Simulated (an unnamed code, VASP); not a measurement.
# Mo2C in two plane-wave programs, part 2 of 2

Aim: how closely do two programs agree when they are given the same cell, functional and k mesh? The cell is taken from a series of runs on this material, whose earlier steps may have relaxed, scaled, displaced or heated it; both programs get it as it stands.

VASP 6.6.1 and the unnamed code.

So far: Set-up; VASP: relaxation of cell and atoms, BLYP with D3(BJ).

## (3) the unnamed code: relaxation of cell and atoms, BLYP with D3(BJ)

Level of this step: the unnamed code beside VASP: Kohn-Sham DFT, plane waves, BLYP with D3(BJ) (unnamed code).

The unnamed code runs on its default PAW (the set named soft_2) files.

The same cell, functional (in two slightly different forms), mesh and smearing now go to the unnamed code, which takes its cutoff from its data sets.

File input.yaml:

```yaml
crystal:
  lattice:
    - [4.735, 0.0, 0.0]
    - [0.0, 6.025, 0.0]
    - [0.0, 0.0, 5.21]
  atoms:
    - { symbol: Mo, position: [0.245, 0.125, 0.083] }
    - { symbol: Mo, position: [0.255, 0.375, 0.583] }
    - { symbol: Mo, position: [0.745, 0.375, 0.917] }
    - { symbol: Mo, position: [0.755, 0.125, 0.417] }
    - { symbol: Mo, position: [0.755, 0.875, 0.917] }
    - { symbol: Mo, position: [0.745, 0.625, 0.417] }
    - { symbol: Mo, position: [0.255, 0.625, 0.083] }
    - { symbol: Mo, position: [0.245, 0.875, 0.583] }
    - { symbol: C, position: [0.0, 0.375, 0.25] }
    - { symbol: C, position: [0.5, 0.125, 0.75] }
    - { symbol: C, position: [0.0, 0.625, 0.75] }
    - { symbol: C, position: [0.5, 0.875, 0.25] }
kpoints:
  mp_grid: { grid: [6, 6, 6] }
hamiltonian:
  xc: blyp
  dispersion: d3bj
scf:
  occupations: { method: gaussian, width: 0.1 }
output:
  forces: true
  stress: true
  eigenvalues: true
relax:
  adjacent_minimum: "off"
  f_tol: 0.005
  max_steps: 60
  cell: { stress_tol: 0.03 }
```

The run is started by

```console
> dft run input.yaml --threads 4 --pin off --max-ram 16384MiB --backend cpu --events-out ev --progress --plain --runs-dir out
```

Numbers of over 12 decimals in the logs are rounded to 6 here.

What it wrote:

```text
Engine: dft, aarch64-unknown-linux-gnu
Pseudopotentials: kind: paw
Pseudopotential: Mo, paw, valence charge 14, recommended cutoff 420 eV (normal), Mo.paw
Pseudopotential: C, paw, valence charge 4, recommended cutoff 420 eV (normal), C.paw
Functional definition: BLYP
  parameter beta = 0.0042
  parameter a = 0.04918
  parameter b = 0.132
  parameter c = 0.2533
  parameter d = 0.349
  exchange = b88_x(beta = beta)
  correlation = lyp_c(a = a, b = b, c = c, d = d)
Crystal: 12 atoms, lattice volume = 148.633 Å³
Basis set: ecut = 420 eV, 2911 PW (Γ), exchange–correlation on 64×90×72 points (8 copies of the dense FFT grid, shifted against one another)
Bands: 77, of which v1, the nominal top of the filled ones, is band 64 counted from 1 (63 counted from 0)
Symmetry: 8 space group operations
Space group: Pbcn (ITA 60), of the structure as read, at distance tolerance 5.3e-5 Å
k-points: 64 of 216
Non-local potential: Mo, projectors of the file, l = 0: 3, l = 1: 2, l = 2: 2, l = 3: 1
Non-local potential: C, projectors of the file, l = 0: 2, l = 1: 2, l = 2: 1
PAW form: soft (Blöchl's): semilocal exchange-correlation on the pseudo side does not see the compensation charge
PAW frozen core: Mo, regenerated for the run's functional, and the local potential with it (the file was generated under x = pbe(κ = 0.804, μ = 0.219515), c = pbe(β = 0.066725))
PAW frozen core: C, regenerated for the run's functional, and the local potential with it (the file was generated under x = pbe(κ = 0.804, μ = 0.219515), c = pbe(β = 0.066725))
PAW one-centre angular grid: Mo, 590 points (default); XC on 64 Gauss nodes
PAW one-centre angular grid: C, 110 points (default); XC on 64 Gauss nodes
Initial density: superposition of atomic densities (neutral atoms: chi_scale 0, normalization atom), corrected by the library's trained network
Initial wavefunctions: pseudopotential atomic-orbital guess
Functional: x = b88, c = lyp
SCF iter   1: F=—  HF=-40775.138383 eV  |F-HF|=—  |Δ(HF+E_count)|=         —  Δρ=1.66e-2  dr2=3.85e-1  ethr=1.77e-3  ⟨swp⟩=5.8  Hψ=16958  notcnv=0
preconditioner: auto → Kerker (q_TF=auto, 2.661 Å⁻¹)  [metal: Δε(μ)=0.009 eV  Ē_g=5.935 eV  σ=0.100 eV  W_gap=0.05  n_scr=44 (ndim 8)  ℏωp=24.4 eV  f_vac=0.000  D(μ)=7.62/eV (n_scr^D=72)]
SCF iter   2: F=—  HF=-40775.053151 eV  |F-HF|=—  |Δ(HF+E_count)|=   8.52e-2  Δρ=8.24e-3  dr2=9.70e-2  ethr=3.01e-4  ⟨swp⟩=2.3  Hψ=7739  notcnv=0  defer=2
SCF iter   3: F=—  HF=-40775.028344 eV  |F-HF|=—  |Δ(HF+E_count)|=   2.48e-2  Δρ=1.27e-3  dr2=1.80e-3  ethr=7.57e-5  ⟨swp⟩=2.0  Hψ=6766  notcnv=0  defer=2
SCF iter   4: F=—  HF=-40775.028736 eV  |F-HF|=—  |Δ(HF+E_count)|=   3.92e-4  Δρ=2.38e-4  dr2=6.96e-5  ethr=1.41e-6  ⟨swp⟩=2.3  Hψ=6893  notcnv=0  defer=2
SCF iter   5: F=—  HF=-40775.028831 eV  |F-HF|=—  |Δ(HF+E_count)|=   9.55e-5  Δρ=6.46e-5  dr2=6.11e-6  ethr=5.44e-8  ⟨swp⟩=2.0  Hψ=6424  notcnv=0  defer=2
SCF iter   6: F=—  HF=-40775.028835 eV  |F-HF|=—  |Δ(HF+E_count)|=   3.54e-6  Δρ=1.44e-5  dr2=2.74e-7  ethr=4.77e-9  ⟨swp⟩=2.0  Hψ=6693  notcnv=0  defer=2
SCF iter   7: F=-40775.028835 eV  HF=-40775.028835 eV  |F-HF|=3.12e-9  |Δ(HF+E_count)|=   1.35e-7  Δρ=3.51e-6  dr2=1.94e-8  ethr=7.81e-11  ⟨swp⟩=9.1  Hψ=18540  notcnv=0
SCF 1 converged in 7 iterations: F = -40775.028835 eV  dr2 = 1.94e-8
  greatest PAW one-centre occupation: 0.999 electrons in one spin orbital (limit 2), on the Mo atom at site 7 (counted from 0), in its partial waves of l = 0
relax step   1: F+E_penalty+E_count = -40775.02883513 eV  Δ(F+E_penalty+E_count) = +0.000e0 eV  max|allowed force component| = 4.334e-1 eV/Å  Δτ_max = 0.0000 Å  P = -2.169 GPa  Ω = 148.633 Å³  (7 SCF iters, dr2 threshold 1.00e-7 eV, accepted)
[...]
relax step   7: F+E_penalty+E_count = -40775.10836166 eV  Δ(F+E_penalty+E_count) = +6.024e-6 eV  max|allowed force component| = 2.179e-4 eV/Å  Δτ_max = 0.0003 Å  P = +0.005 GPa  Ω = 147.387 Å³  energy of the carried Pulay correction = +1.454e-3 eV  (6 SCF iters, dr2 threshold 3.17e-9 eV, accepted)
[...]
relax step   8: F+E_penalty+E_count = -40775.10696817 eV  Δ(F+E_penalty+E_count) = +1.393e-3 eV  max|allowed force component| = 2.249e-4 eV/Å  Δτ_max = 0.0000 Å  P = -0.007 GPa  Ω = 147.387 Å³  stress off target by 1.77e-2 GPa  SCF on the basis re-selected at this cell (its energy is not comparable with the rows above)  (6 SCF iters)
basis re-selected at this cell: Δ(F+E_penalty+E_count) = +1.393e-3 eV, ΔP = -0.012 GPa vs the last step (what re-selecting the basis moved, of the pressure what is left beyond the Pulay correction that the steps carried, after the strain that the cell walked since its last selection, with what the two solves' SCF thresholds leave and, on support functions, any second-order correction that the steps lacked; it is no m [...]
SCF converged after 6 iterations
Free energy (F): -40775.106968 eV
Harris-Foulkes:  -40775.106968 eV  (|F-HF|=0.00e0)
Internal energy: -40775.074875 eV  (E = F + TS)
E sigma→0 (E₀):  -40775.090921 eV
Entropy (-TS):   -0.032093 eV (-2.674 meV/atom)
Fermi energy:    20.605297 eV
--- Per-component energies (eV) ---
  E_band       = -342.512505
  E_kinetic    = 3909.535257
  E_local      = -6806.049199  (includes V_loc(G=0)·N_el)
  E_nonlocal   = 1253.193779
  E_hartree    = 2257.659106
  E_xc         = -1637.991140
  E_vxc        = -2040.259506  (∫ρ·V_xc dr)
  E_paw        = -26145.686519  (= ΣΔE_a)
  E_vpaw       = -1174.251194  (= ΣTr[D̂ρ^β])
  E_aug_tail   = 0.000183  (compensation charges beyond the density's cutoff)
  E_ewald      = -13591.569978
  E_disp       = -14.880581  (pairwise vdW)
  E_core_change = 0.714216  (= ΣΔE_core)
  E_smearing   = -0.032093  (= −TS)
  E_closure    = 0.000000  (closes the sum)
  Σ components = -40775.106968   (vs F -40775.106968, Δ=0.00e0)
--- Forces (eV/Å), atoms counted from 1 ---
  atom   1  Mo    -0.00022492    -0.00008870    -0.00007223
  atom   2  Mo     0.00022492     0.00008870    -0.00007223
  atom   3  Mo    -0.00022492     0.00008870     0.00007223
  atom   4  Mo     0.00022492    -0.00008870     0.00007223
  atom   5  Mo     0.00022492     0.00008870     0.00007223
  atom   6  Mo    -0.00022492    -0.00008870     0.00007223
  atom   7  Mo     0.00022492    -0.00008870    -0.00007223
  atom   8  Mo    -0.00022492     0.00008870    -0.00007223
  atom   9  C      0.00000000    -0.00001234    -0.00000000
  atom  10  C      0.00000000     0.00001234    -0.00000000
  atom  11  C     -0.00000000     0.00001234     0.00000000
  atom  12  C     -0.00000000    -0.00001234     0.00000000
  max |Σ_I F_I| component: 4.77e-18 eV/Å
--- Stress (GPa, compression-positive) ---
       -0.017730      -0.000000       0.000000
       -0.000000       0.003919       0.000000
        0.000000       0.000000      -0.007202
  P = ⅓ Tr σ = -0.0070 GPa (-0.070 kbar)
--- Band table (eV; the first three rows and the last of 64) ---
  k-point 0: bands = [... 60 lower, 19.4862, 19.5339, 19.8048, 19.9446, 19.9764, 21.1452, 21.4649, 21.5095, ... 9 higher]
  k-point 1: bands = [... 60 lower, 19.5470, 19.5553, 19.7072, 20.1320, 20.5733, 21.4306, 21.5776, 21.6718, ... 9 higher]
  k-point 2: bands = [... 60 lower, 19.6962, 20.0216, 20.2042, 20.7798, 20.8607, 21.1134, 21.3835, 21.8157, ... 9 higher]
  k-point 63: bands = [... 60 lower, 19.7598, 19.7598, 19.7598, 19.7598, 19.8832, 19.8832, 19.8832, 19.8832, ... 9 higher]
--- Relaxed structure (7 steps of the walk, 7 accepted, 1 SCFs on fresh bases) ---
  F+E_penalty+E_count = -40775.10696817 eV   max|allowed force component| = 2.249e-4 eV/Å   (the final SCF, on the basis selected at the relaxed cell)
  cell:  # Å, volume = 147.3874 Å³
    - [4.706398, 0, 0]
    - [0, 6.022405, 0]
    - [0, 0, 5.199980]
  atoms:
    - { symbol: Mo, position: [0.242166, 0.120597, 0.078739] }
    - { symbol: Mo, position: [0.257834, 0.379403, 0.578739] }
    - { symbol: Mo, position: [0.742166, 0.379403, 0.921261] }
    - { symbol: Mo, position: [0.757834, 0.120597, 0.421261] }
    - { symbol: Mo, position: [0.757834, 0.879403, 0.921261] }
    - { symbol: Mo, position: [0.742166, 0.620597, 0.421261] }
    - { symbol: Mo, position: [0.257834, 0.620597, 0.078739] }
    - { symbol: Mo, position: [0.242166, 0.879403, 0.578739] }
    - { symbol: C, position: [0, 0.377498, 0.250000] }
    - { symbol: C, position: [0.5, 0.122502, 0.75] }
    - { symbol: C, position: [0, 0.622502, 0.75] }
    - { symbol: C, position: [0.5, 0.877498, 0.250000] }
```

The job ended after 1.7 min (4 threads of Arm Neoverse V1, shared host; peak memory 0.92 GiB).

In the SCF lines HF is the Harris–Foulkes energy and dr2 the Hartree energy of the density residual, in eV; the loop may stop once dr2 is under the threshold and the program's other checks hold. Hψ counts applications of the Hamiltonian.

## (4) Differences

Known differences besides the potentials themselves: the cutoff is 420 eV in the unnamed code and 600 eV in VASP; the unnamed code makes its cores anew for this functional, VASP keeps those of its PBE data sets; VASP's log shows a relativistic correction to its local exchange, the unnamed code's none; the unnamed code adds a Pulay correction to the stress that steers its cell, VASP none. Total energies have different zeros and are not compared.

Compared:

| quantity | unnamed code | VASP | difference |
| --- | --- | --- | --- |
| volume (Å³) | 147.39 | 147.88 | -0.33 % |
| edge a after relaxation, in the typed setting (Å) | 4.706 | 4.712 | -0.11 % |
| edge b after relaxation, in the typed setting (Å) | 6.022 | 6.029 | -0.12 % |
| edge c after relaxation, in the typed setting (Å) | 5.200 | 5.206 | -0.11 % |

## (5) Results

```
difference in volume (relaxation of cell and atoms, BLYP with D3(BJ)) : -0.33 %
```

**Reading.** The difference in volume is -0.33 % (relaxation of cell and atoms, BLYP with D3(BJ)), within the 1.2 % picked in this series as the mark of a large difference, as far as the stopping tolerances let one tell. 1 further pair of this series is not shown here. Such differences can come from data sets, numerical settings and the points named under the comparisons, not from the functional's error against experiment.

[Lines on the potential files, build, host, timing and source positions are cut from VASP's logs without a mark.]

[Logs are printed without paths, hosts, clocks, repeated set-up lines and the standing remarks that a program may print on its own settings, such as how far it seeks lower states.]

[Hosts, paths, dates, database ids (printed as entryN), source tags and the programs' standing remarks are cut or masked in the printed files.]

[VASP runs that did not converge can be left out without a line of their own.]
